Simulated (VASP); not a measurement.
# LaTl3 (Pm-3m) in VASP: a series of runs, part 2 of 2

VASP 6.6.1.

## 3. Electric field gradients, PBEsol (volume scaled by 1.04)

Contents of INCAR:

```
SYSTEM = LaTl3
PREC = Accurate
ENCUT = 520
EDIFF = 1E-8
ISMEAR = -1
SIGMA = 0.05
LREAL = .False.
LASPH = .True.
NELM = 100
ALGO = Normal
ISIF = 2
LWAVE = .False.
LCHARG = .False.
GGA = PS
LEFG = .True.
NBANDS = 33
```

Contents of KPOINTS:

```
Automatic mesh
0
Gamma
  8 8 8
  0 0 0
```

Contents of POSCAR:

```
LaTl3
1.0
    4.8621519789      0.0000000000      0.0000000000
    0.0000000000      4.8621519789      0.0000000000
    0.0000000000      0.0000000000      4.8621519789
La Tl
1 3
Direct
    0.0000000000      0.0000000000      0.0000000000
    0.0000000000      0.5000000000      0.5000000000
    0.5000000000      0.0000000000      0.5000000000
    0.5000000000      0.5000000000      0.0000000000
```

Potentials or basis: VASP PAW PBE potentials, release 64 (La, Tl_d).

The run is started by

```console
cat potpaw_PBE.64/La/POTCAR potpaw_PBE.64/Tl_d/POTCAR > POTCAR
mpirun -np 1 vasp_std > vasp.out
```

OUTCAR:

```text
SYSTEM = LaTl3
   PREC = Accurate
   ENCUT = 520
   EDIFF = 1E-8
   ISMEAR = -1
   LREAL = .False.
   LASPH = .True.
   NELM = 100
   ISIF = 2
   GGA = PS

 ion  position               nearest neighbor table
   1  0.000  0.000  0.000-   2 3.44   3 3.44   4 3.44   2 3.44   3 3.44   2 3.44   4 3.44   2 3.44
                             3 3.44   4 3.44   3 3.44   4 3.44
   2  0.000  0.500  0.500-   1 3.44   3 3.44   4 3.44   1 3.44   4 3.44   1 3.44   3 3.44   1 3.44
                             3 3.44   4 3.44   4 3.44   3 3.44
   3  0.500  0.000  0.500-   1 3.44   2 3.44   4 3.44   1 3.44   4 3.44   2 3.44   4 3.44   4 3.44
                             1 3.44   2 3.44   1 3.44   2 3.44
   4  0.500  0.500  0.000-   1 3.44   2 3.44   3 3.44   2 3.44   3 3.44   1 3.44   3 3.44   3 3.44
                             1 3.44   2 3.44   2 3.44   1 3.44
[... 1098 lines left out ...]
   1       0.000    -0.000     0.000     0.000    -0.000     0.000
   2     256.142  -128.071  -128.071    -0.000    -0.000     0.000
   3    -128.071   256.142  -128.071    -0.000    -0.000     0.000
   4    -128.071  -128.071   256.142    -0.000    -0.000     0.000
---------------------------------------------------------------------

 Electric field gradients after diagonalization (V/A^2)
 (convention: |V_zz| > |V_xx| > |V_yy|)
----------------------------------------------------------------------
 ion       V_xx      V_yy      V_zz     asymmetry (V_yy - V_xx)/ V_zz
----------------------------------------------------------------------
   1      -0.000     0.000     0.000       0.971
   2    -128.071  -128.071   256.142       0.000
   3    -128.071  -128.071   256.142       0.000
   4    -128.071  -128.071   256.142       0.000
----------------------------------------------------------------------

           NMR quadrupolar parameters

 Cq : quadrupolar parameter    Cq=e*Q*V_zz/h
 eta: asymmetry parameters     (V_yy - V_xx)/ V_zz
 Q  : nuclear electric quadrupole moment in mb (millibarn)
----------------------------------------------------------------------
 ion       Cq(MHz)       eta       Q (mb)
----------------------------------------------------------------------
   1       0.000       0.971       1.000
   2       0.619       0.000       1.000
   3       0.619       0.000       1.000
   4       0.619       0.000       1.000
----------------------------------------------------------------------
```

Run time: 2.4 min. Hardware: 1 thread of AMD EPYC 7R13 (Zen 3), shared host; peak memory 0.26 GiB.

Results:

- Free energy: -14.8320 eV
- Pressure: -2.1 GPa
- Band gap on the k mesh: zero (band 25 reaches 7.59 eV, above the bottom of band 26 at 6.11 eV)

Electric field gradients, principal values (V/Å²):
| atom | least | middle | greatest (by size) |
| --- | --- | --- | --- |
| 1 La | 0.000 | 0.000 | 0.000 |
| 2 Tl | -128.071 | -128.071 | 256.142 |
| 3 Tl | -128.071 | -128.071 | 256.142 |
| 4 Tl | -128.071 | -128.071 | 256.142 |

Caveat: the cell differs from its parent crystal (volume scaled by 1.04); without QUAD_EFG the Cq values of the log hold for a quadrupole moment of 1 mb, not for the nuclei; the PAW data sets were made with another functional, which shifts forces and pressure a little; spin-orbit coupling is left out, which moves the levels of the heavy elements.

## 4. Electric field gradients, PBEsol

This run uses another cell than the first one, of 27.63 Å³/atom, 0.990 times its volume.

Contents of INCAR:

```
ALGO = Normal ; EDIFF = 1E-8
ENCUT = 520 ; GGA = PS
ISIF = 2 ; ISMEAR = -1
LASPH = True ; LCHARG = False
LEFG = True ; LREAL = False
LWAVE = False ; NBANDS = 33
NELM = 60 ; PREC = Accurate
SIGMA = 0.05
```

Contents of KPOINTS:

```
k-points
0
Gamma
  8 8 8
```

Contents of POSCAR:

```
LaTl3
1.0
    4.7990000000      0.0000000000      0.0000000000
    0.0000000000      4.7990000000      0.0000000000
    0.0000000000      0.0000000000      4.7990000000
La Tl
1 3
Direct
    0.0000000000      0.0000000000      0.0000000000
    0.0000000000      0.5000000000      0.5000000000
    0.5000000000      0.0000000000      0.5000000000
    0.5000000000      0.5000000000      0.0000000000
```

Potentials or basis: VASP PAW PBE potentials, release 64 (La, Tl_d).

The run is started by

```console
cat potpaw_PBE.64/La/POTCAR potpaw_PBE.64/Tl_d/POTCAR > POTCAR
mpirun -np 1 vasp_std > vasp.out
```

OUTCAR:

```text
EDIFF = 1E-8
   ENCUT = 520
   GGA = PS
   ISIF = 2
   ISMEAR = -1
   LASPH = True
   LREAL = False
   NELM = 60
   PREC = Accurate

 ion  position               nearest neighbor table
   1  0.000  0.000  0.000-   2 3.39   3 3.39   4 3.39   2 3.39   3 3.39   2 3.39   4 3.39   2 3.39
                             3 3.39   4 3.39   3 3.39   4 3.39
   2  0.000  0.500  0.500-   1 3.39   3 3.39   4 3.39   1 3.39   4 3.39   1 3.39   3 3.39   1 3.39
                             3 3.39   4 3.39   4 3.39   3 3.39
   3  0.500  0.000  0.500-   1 3.39   2 3.39   4 3.39   1 3.39   4 3.39   2 3.39   4 3.39   4 3.39
                             1 3.39   2 3.39   1 3.39   2 3.39
   4  0.500  0.500  0.000-   1 3.39   2 3.39   3 3.39   2 3.39   3 3.39   1 3.39   3 3.39   3 3.39
                             1 3.39   2 3.39   2 3.39   1 3.39

  LATTYP: Found a simple cubic cell.
 ALAT       =     4.7990000000

  Lattice vectors:

 A1 = (   4.7990000000,   0.0000000000,   0.0000000000)
 A2 = (   0.0000000000,   4.7990000000,   0.0000000000)
 A3 = (   0.0000000000,   0.0000000000,   4.7990000000)

Analysis of symmetry for initial positions (statically):
=====================================================================
 Subroutine PRICEL returns:
 Original cell was already a primitive cell.

[... 1070 lines left out ...]
      2.39950      2.39950      0.00000         0.000000      0.000000      0.000000
 -----------------------------------------------------------------------------------
    total drift:                                0.000000      0.000000      0.000000

  FREE ENERGIE OF THE ION-ELECTRON SYSTEM (eV)
  ---------------------------------------------------
  free  energy   TOTEN  =       -14.8640899625 eV

  energy  without entropy=      -14.8431102382  energy(sigma->0) =      -14.85360010

 Electric field gradients (V/A^2)
---------------------------------------------------------------------
 ion       V_xx      V_yy      V_zz      V_xy      V_xz      V_yz
---------------------------------------------------------------------
   1      -0.000    -0.000    -0.000    -0.000     0.000     0.000
   2     262.564  -131.282  -131.282     0.000     0.000     0.000
   3    -131.282   262.564  -131.282     0.000     0.000     0.000
   4    -131.282  -131.282   262.564     0.000    -0.000     0.000
---------------------------------------------------------------------

 Electric field gradients after diagonalization (V/A^2)
 (convention: |V_zz| > |V_xx| > |V_yy|)
----------------------------------------------------------------------
 ion       V_xx      V_yy      V_zz     asymmetry (V_yy - V_xx)/ V_zz
----------------------------------------------------------------------
   1      -0.000    -0.000    -0.000      -0.204
   2    -131.282  -131.282   262.564       0.000
   3    -131.282  -131.282   262.564       0.000
   4    -131.282  -131.282   262.564       0.000
----------------------------------------------------------------------

           NMR quadrupolar parameters

 Cq : quadrupolar parameter    Cq=e*Q*V_zz/h
 eta: asymmetry parameters     (V_yy - V_xx)/ V_zz
 Q  : nuclear electric quadrupole moment in mb (millibarn)
----------------------------------------------------------------------
 ion       Cq(MHz)       eta       Q (mb)
----------------------------------------------------------------------
   1      -0.000      -0.204       1.000
   2       0.635       0.000       1.000
   3       0.635       0.000       1.000
   4       0.635       0.000       1.000
----------------------------------------------------------------------
```

Wall time 3.7 min (1 thread of Intel Xeon 8259CL, shared host); peak memory 0.29 GiB.

What came out:

```yaml
Free_energy: -14.8641 eV
Pressure: -0.3 GPa
Band_gap_on_the_k_mesh: zero (band 25 reaches 8.05 eV, above the bottom of band 26 at 6.52 eV)
```

Electric field gradients, principal values (V/Å²):
```tsv
atom	least	middle	greatest (by size)
1 La	0.000	0.000	0.000
2 Tl	-131.282	-131.282	262.564
3 Tl	-131.282	-131.282	262.564
4 Tl	-131.282	-131.282	262.564
```

Caveat: without QUAD_EFG the Cq values of the log hold for a quadrupole moment of 1 mb, not for the nuclei; the PAW data sets were made with another functional, which shifts forces and pressure a little; spin-orbit coupling is left out, which moves the levels of the heavy elements.

## 5. Summary

```tsv
cell	gap on the mesh (eV)	pressure (GPa)
a = 4.815 Å, 4 atoms	none	-0.8
a = 4.862 Å, 4 atoms	none	-2.1
a = 4.799 Å, 4 atoms	none	-0.3
```

Alike in all rows: task electric field gradients; level PBEsol; potentials or basis VASP PAW PBE potentials, release 64 (La, Tl_d); no spin polarisation; k mesh 8 × 8 × 8; cutoff (eV) 520; smearing fermi-dirac 0.05 eV.

Caveats: the PAW data sets were made with another functional, which shifts forces and pressure a little; spin-orbit coupling is left out, which moves the levels of the heavy elements.

Total energies depend on the potentials used, so only differences within one code and one set of settings carry meaning.
